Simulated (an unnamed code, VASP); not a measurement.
# Cs4Bi8Br27 (V_Br hop (4.0 A)) in two plane-wave programs, part 2 of 3

Aim: how closely do two programs agree when they are given the same cell, functional and k mesh? The unnamed-code run is a path of several images between two structures; VASP solves one of them, and the two are compared there.

VASP 6.6.1 and the unnamed code.

So far: Starting point; the unnamed code: path of images, PBEsol.

## 3. VASP: single point, PBEsol, pair 1

Level of this step: PBEsol; plane waves and PAW (Cs_sv, Bi_d, Br) (VASP).

The same cell, functional and mesh now go to VASP, with its own data sets.

Lines of VASP's logs that name or quote its potential files are left out.

Input file INCAR:

```
SYSTEM = Cs4Bi8Br27
PREC = Accurate
ENCUT = 400
EDIFF = 1E-06
NELM = 120
ISMEAR = 0
SIGMA = 0.01
LREAL = Auto
ALGO = Normal
GGA = PS
NELECT = 344
NBANDS = 200
LORBIT = 11
LWAVE = .FALSE.
LCHARG = .FALSE.
ISIF = 2
ISYM = 0
LASPH = .TRUE.
GGA_COMPAT = .FALSE.
EFERMI = MIDGAP
```

Input file POSCAR:

```
Cs4Bi8Br27
1.0
    3.4140411659     11.6715359710     10.2267140950
    8.7304361714      2.2980737186     10.2463036999
    9.8118403308      9.3321734685     -0.0117314102
Cs Bi Br
4 8 27
Direct
    0.3723928266      0.9347836374      0.4767551777
    0.8981912837      0.4070955246      0.9830737318
    0.1065255828      0.5867702293      0.0234968398
    0.5883654286      0.0934407672      0.5336528496
    0.2060689780      0.4275903370      0.4318298850
    0.6931933795      0.9322155557      0.9424444902
    0.3050076277      0.0666306398      0.0629571859
    0.8129813542      0.5695359161      0.5651356972
    0.1675204652      0.7711625271      0.5361126799
    0.6737823440      0.2742339833      0.0266014371
    0.3386709901      0.7263981688      0.9616604156
    0.8319757456      0.2156684494      0.4688707489
    0.2253674566      0.2065756023      0.6439040896
    0.7196137999      0.7028330723      0.1465040745
    0.2722788647      0.2985053847      0.8605044778
    0.7860638428      0.7825015451      0.3508237774
    0.3111220454      0.4877090766      0.4779069378
    0.8038454515      0.9835420505      0.9923922644
    0.1967083139      0.0110254242      0.0139395824
    0.4709171380      0.2122325056      0.2852717805
    0.9673681359      0.7095111454      0.7877165071
    0.0252628287      0.2861252246      0.2188717488
    0.5301259180      0.7934802911      0.6984872386
    0.0904627683      0.3626399623      0.3937340204
    0.5862284424      0.8664940695      0.8927370914
    0.4094520309      0.1358418711      0.1112331723
    0.9006209171      0.6416708375      0.6115976842
    0.1421887069      0.6802163148      0.2001631413
    0.6280540696      0.1839318446      0.7046847574
    0.3654766096      0.8138410950      0.2991811910
    0.8790876397      0.3073530666      0.7943477489
    0.3278174318      0.6172304985      0.6544218114
    0.8247172663      0.1181890324      0.1582428420
    0.1728193188      0.8830188842      0.8465669482
    0.6651503890      0.3917136670      0.3509427292
    0.0228249319      0.0351302973      0.6016111887
    0.5370071075      0.5373325446      0.0868263360
    0.4854844654      0.4649885044      0.8870424200
    0.9645062080      0.9676434706      0.4026033253
```

Input file KPOINTS:

```
Points of the shifted mesh
1
Reciprocal
 0.2500000000  0.2500000000  0.2500000000 1
```

PAW data sets: Cs_sv, Bi_d and Br (PBE family, release 64).

On the command line:

```
mpirun -np 4 vasp_std
```

Numbers of over 12 decimals in the logs are rounded to 6 here.

The log of the run:

```text
[banner, memory and clock lines left out]
running    4 mpi-ranks, on    1 nodes
[...]
|                                                                             |
|               ----> ADVICE to this user running VASP <----                  |
|                                                                             |
|     You enforced a specific xc type in the INCAR file but a different       |
|     [... a line on the potential file left out ...]
|     I HOPE YOU KNOW WHAT YOU ARE DOING!                                     |
|                                                                             |

 LDA part: xc-table for (Slater+PW92), standard interpolation
 POSCAR, INCAR and KPOINTS ok, starting setup
[...]
entering main loop
       N       E                     dE             d eps       ncg     rms          rms(c)
DAV:   1     0.311050264060E+04    0.31105E+04   -0.13103E+05   440   0.128E+03
DAV:   2     0.288661136496E+03   -0.28218E+04   -0.27469E+04   488   0.322E+02
DAV:   3    -0.113951890730E+03   -0.40261E+03   -0.39884E+03   464   0.153E+02
DAV:   4    -0.132976301483E+03   -0.19024E+02   -0.18836E+02   448   0.385E+01
DAV:   5    -0.133870607696E+03   -0.89431E+00   -0.89281E+00   504   0.768E+00BRMIX: very serious problems
 the old and the new charge density differ
 old charge density:   345.00000 new  344.00000
    0.159E+01
DAV:   6    -0.127394470832E+03    0.64761E+01   -0.79898E+00   528   0.888E+00    0.111E+01
DAV:   7    -0.126905870985E+03    0.48860E+00   -0.51595E+00   504   0.461E+00    0.384E+00
DAV:   8    -0.126865245612E+03    0.40625E-01   -0.10428E+00   456   0.287E+00    0.137E+00
DAV:   9    -0.126840551821E+03    0.24694E-01   -0.13178E-01   480   0.102E+00    0.541E-01
[...]
DAV:  16    -0.126846635893E+03   -0.10390E-04   -0.16041E-05   400   0.848E-03    0.729E-03
DAV:  17    -0.126846637247E+03   -0.13537E-05   -0.32821E-06   360   0.398E-03    0.817E-03
DAV:  18    -0.126846637509E+03   -0.26200E-06   -0.52230E-07   248   0.201E-03
   1 F= -.12684664E+03 E0= -.12684664E+03  d E =0.000000E+00
```

OUTCAR, selected parts (step 3):

```text
  Total       -6.6367457     -5.9802621     -6.5015865     -0.6729352     -0.0307586     -0.5295721
  in kB       -7.3299039     -6.6048555     -7.1806283     -0.7432183     -0.0339711     -0.5848819
  external PRESSURE =      -7.0384626 kB  Pullay stress =       0.0000000 kB

 POSITION                                       TOTAL-FORCE (eV/Angst)
 -----------------------------------------------------------------------------------
     14.11028     10.94376     13.38084        -0.000954      0.001329      0.001601
     16.26635     20.59302     13.34524        -0.001590     -0.000541      0.003363
      5.71699      2.81103      7.10136        -0.000524      0.001874     -0.002243
      8.06060     12.06200      6.96821        -0.000657      0.001172     -0.001683
      8.67362      7.41769      6.48356        -0.004335     -0.012099      0.005386
     19.75235     19.02799     16.62980        -0.002459     -0.006025      0.003740
      2.24075      4.30056      3.80120         0.003608      0.007077     -0.010725
     13.29287     16.07152     14.14314         0.002225      0.004069     -0.019096
     12.56476      8.73051      9.60846         0.001370     -0.011856     -0.004390
      4.95551      8.74253      9.70015        -0.008975     -0.012853     -0.004513
     16.93367     14.59651     10.89511         0.001608      0.009729      0.013230
      9.32376     14.58164     10.71268         0.008811      0.009885      0.007516
      8.89079      9.11414      4.41385         0.005062      0.009550     -0.008633
     10.03031     11.38136     14.55901        -0.001911      0.001582     -0.008802
[...]
-----------------------------------------------------------------------------------
    total drift:                                0.007163      0.006951      0.009535

  FREE ENERGIE OF THE ION-ELECTRON SYSTEM (eV)
  ---------------------------------------------------
  free  energy   TOTEN  =      -126.8466375085 eV

  energy  without entropy=     -126.8466375085  energy(sigma->0) =     -126.84663751

[... 3 further parts left out ...]
[key lines of the parts left out:]
E-fermi :   1.4057
```

The cell is charged against a uniform background.

The run ends at a pressure of -0.70 GPa, with forces up to 0.020 eV/Å.

## 4. Differences

Known differences besides the potentials themselves: fixed occupations in the unnamed code, narrow Gaussian smearing in VASP; the cutoff is 420 eV in the unnamed code and 400 eV in VASP (PREC = Accurate, projectors in real space); the unnamed code makes its cores anew for this functional, VASP keeps those of its PBE data sets. Total energies have different zeros and are not compared.

The largest component of a force difference here is 17 meV/Å. The cell carries a charge of +1 e against a uniform background, so its pressure also hangs on how the neutralising background is counted, and in a defect's cell a gap may be the spacing between its levels.

## 5. The unnamed code: path of images, PBEsol

With cell and atoms fixed, the geometry can't cause a difference; cores, projectors, grids and the points listed under the comparison can.

The unnamed-code run is a path of several images between two structures; VASP solves one of them, and the two are compared there.

This is the run of step 2 again, met here at its other cell.

## 6. VASP: single point, PBEsol, pair 2

The same cell, functional and mesh now go to VASP, with its own data sets.

INCAR is that of step 3.

Input file POSCAR:

```
Cs4Bi8Br27
1.0
    3.4140411659     11.6715359710     10.2267140950
    8.7304361714      2.2980737186     10.2463036999
    9.8118403308      9.3321734685     -0.0117314102
Cs Bi Br
4 8 27
Direct
    0.3719786057      0.9309938382      0.4725312776
    0.9000018713      0.4034591660      0.9761799767
    0.1067670839      0.5961192550      0.0209156149
    0.5750930951      0.0918289064      0.5602501578
    0.2077555313      0.4305868958      0.4233526549
    0.6934447501      0.9212917744      0.9602014227
    0.3022078742      0.0618308968      0.0737057631
    0.8155670605      0.5885598944      0.5446555091
    0.1668166575      0.7616748665      0.5458223002
    0.6692946047      0.2828559441      0.0171739343
    0.3426950561      0.7316002726      0.9508610183
    0.8314138346      0.2040691897      0.4769652531
    0.2173712850      0.2092928214      0.6333249072
    0.7247467509      0.7022707888      0.1741985604
    0.2748083987      0.2924453285      0.8698507367
    0.7954952587      0.8158318851      0.3435083660
    0.3070634476      0.4799957526      0.4889730476
    0.8099094176      0.9891469227      0.9801746167
    0.1998174071      0.0119529894      0.0116314913
    0.4745210765      0.2136286053      0.2825704979
    0.9657377209      0.7001146527      0.8014312415
    0.0186551514      0.2799565664      0.2250284898
    0.5300581221      0.8013726645      0.6816371475
    0.0906073712      0.3792250608      0.3724039929
    0.5866100989      0.8499710357      0.9155876774
    0.4083946245      0.1292455786      0.1226206934
    0.9044253231      0.6386393720      0.6132391314
    0.1469742063      0.6891049868      0.1907838737
    0.6320833529      0.1702109633      0.7220748834
    0.3633047588      0.8017470462      0.3035972951
    0.8642628640      0.3276208410      0.7779839363
    0.3317122575      0.6090391534      0.6585355066
    0.8329582903      0.1234595386      0.1344438394
    0.1705111681      0.8956653500      0.8406624451
    0.6648575779      0.3666927633      0.3624270244
    0.0278252444      0.0287307893      0.6008836211
    0.5344537690      0.5404128834      0.0844245950
    0.4766625431      0.4735714385      0.8821045744
    0.9642341772      0.9532829946      0.4151526472
```

KPOINTS is that of step 3.

On the command line:

```
mpirun -np 4 vasp_std
```

The log of the run:

```text
[banner, memory and clock lines left out]
running    4 mpi-ranks, on    1 nodes
[...]
[... a notice as in an earlier step ...]

 LDA part: xc-table for (Slater+PW92), standard interpolation
 POSCAR, INCAR and KPOINTS ok, starting setup
[...]
entering main loop
       N       E                     dE             d eps       ncg     rms          rms(c)
DAV:   1     0.309498785012E+04    0.30950E+04   -0.13116E+05   448   0.128E+03
DAV:   2     0.282887258914E+03   -0.28121E+04   -0.27430E+04   488   0.321E+02
DAV:   3    -0.114333656183E+03   -0.39722E+03   -0.39326E+03   464   0.151E+02
DAV:   4    -0.132925867087E+03   -0.18592E+02   -0.18428E+02   456   0.383E+01
DAV:   5    -0.133750286906E+03   -0.82442E+00   -0.82324E+00   512   0.728E+00BRMIX: very serious problems
 the old and the new charge density differ
 old charge density:   345.00000 new  344.00000
    0.159E+01
DAV:   6    -0.127301653904E+03    0.64486E+01   -0.80041E+00   520   0.891E+00    0.112E+01
DAV:   7    -0.126825463688E+03    0.47619E+00   -0.51649E+00   512   0.459E+00    0.385E+00
DAV:   8    -0.126783469385E+03    0.41994E-01   -0.10251E+00   456   0.287E+00    0.136E+00
DAV:   9    -0.126760218032E+03    0.23251E-01   -0.13237E-01   464   0.103E+00    0.520E-01
[...]
DAV:  16    -0.126766408025E+03   -0.11432E-04   -0.16989E-05   384   0.891E-03    0.761E-03
DAV:  17    -0.126766409654E+03   -0.16294E-05   -0.31388E-06   360   0.415E-03    0.808E-03
DAV:  18    -0.126766410055E+03   -0.40082E-06   -0.66379E-07   248   0.236E-03
   1 F= -.12676641E+03 E0= -.12676641E+03  d E =0.000000E+00
```

OUTCAR, selected parts (step 6):

```text
  Total       -6.0392914     -5.2225814     -5.7102642     -1.0445691      0.2028230     -0.0955401
  in kB       -6.6700499     -5.7680407     -6.3066584     -1.1536665      0.2240064     -0.1055186
  external PRESSURE =      -6.2482497 kB  Pullay stress =       0.0000000 kB

 POSITION                                       TOTAL-FORCE (eV/Angst)
 -----------------------------------------------------------------------------------
     14.03433     10.89080     13.33782         0.001528      0.003093      0.009176
     16.17314     20.54146     13.32658         0.040277      0.010537     -0.011976
      5.77411      2.81125      7.19965        -0.003162      0.000103     -0.015672
      8.26218     12.15160      6.81565        -0.018707     -0.011044      0.012330
      8.62237      7.36515      6.53161         0.008994     -0.005441      0.007995
     19.83207     19.17153     16.52023        -0.012583     -0.030264      0.018300
      2.29475      4.35716      3.72327         0.001870      0.004417      0.000070
     13.26684     15.95429     14.36474         0.002662      0.030634     -0.036487
     12.57479      8.79110      9.50393         0.000842     -0.016155      0.005944
      4.92296      8.62199      9.74271         0.001236     -0.003733     -0.016573
     16.88686     14.55465     10.98969         0.007820      0.009893      0.000724
      9.30000     14.62396     10.58799         0.012758      0.001294      0.016408
      8.78342      8.92833      4.36004         0.009649      0.019207     -0.006313
     10.31465     11.69843     14.60541        -0.043655     -0.034166     -0.022705
[...]
-----------------------------------------------------------------------------------
    total drift:                               -0.019960      0.016047      0.010733

  FREE ENERGIE OF THE ION-ELECTRON SYSTEM (eV)
  ---------------------------------------------------
  free  energy   TOTEN  =      -126.7664100553 eV

  energy  without entropy=     -126.7664100553  energy(sigma->0) =     -126.76641006

[... 2 parts as in an earlier step ...]

[... 1 further part left out ...]
[key lines of the parts left out:]
E-fermi :   1.4502
```

The run ends at a pressure of -0.62 GPa, with forces up to 0.060 eV/Å.

## 7. Differences

The largest component of a force difference here is 15 meV/Å. The cell carries a charge of +1 e against a uniform background, so its pressure also hangs on how the neutralising background is counted, and in a defect's cell a gap may be the spacing between its levels.

## 8. The unnamed code: path of images, PBEsol

A single point takes one fixed geometry, so differences don't come from the geometry; what else differs is listed under the comparison.

The unnamed-code run is a path of several images between two structures; VASP solves one of them, and the two are compared there.

This is the run of step 2 again, met here at its other cell.

[end of part 2 of 3]

[Lines on the potential files, build, host, timing and source positions are cut from VASP's logs without a mark.]

[Logs are printed without paths, hosts, clocks, repeated set-up lines and the standing remarks that a program may print on its own settings, such as how far it seeks lower states.]

[Hosts, paths, dates, database ids (printed as entryN), source tags and the programs' standing remarks are cut or masked in the printed files.]

[VASP runs that did not converge can be left out without a line of their own.]
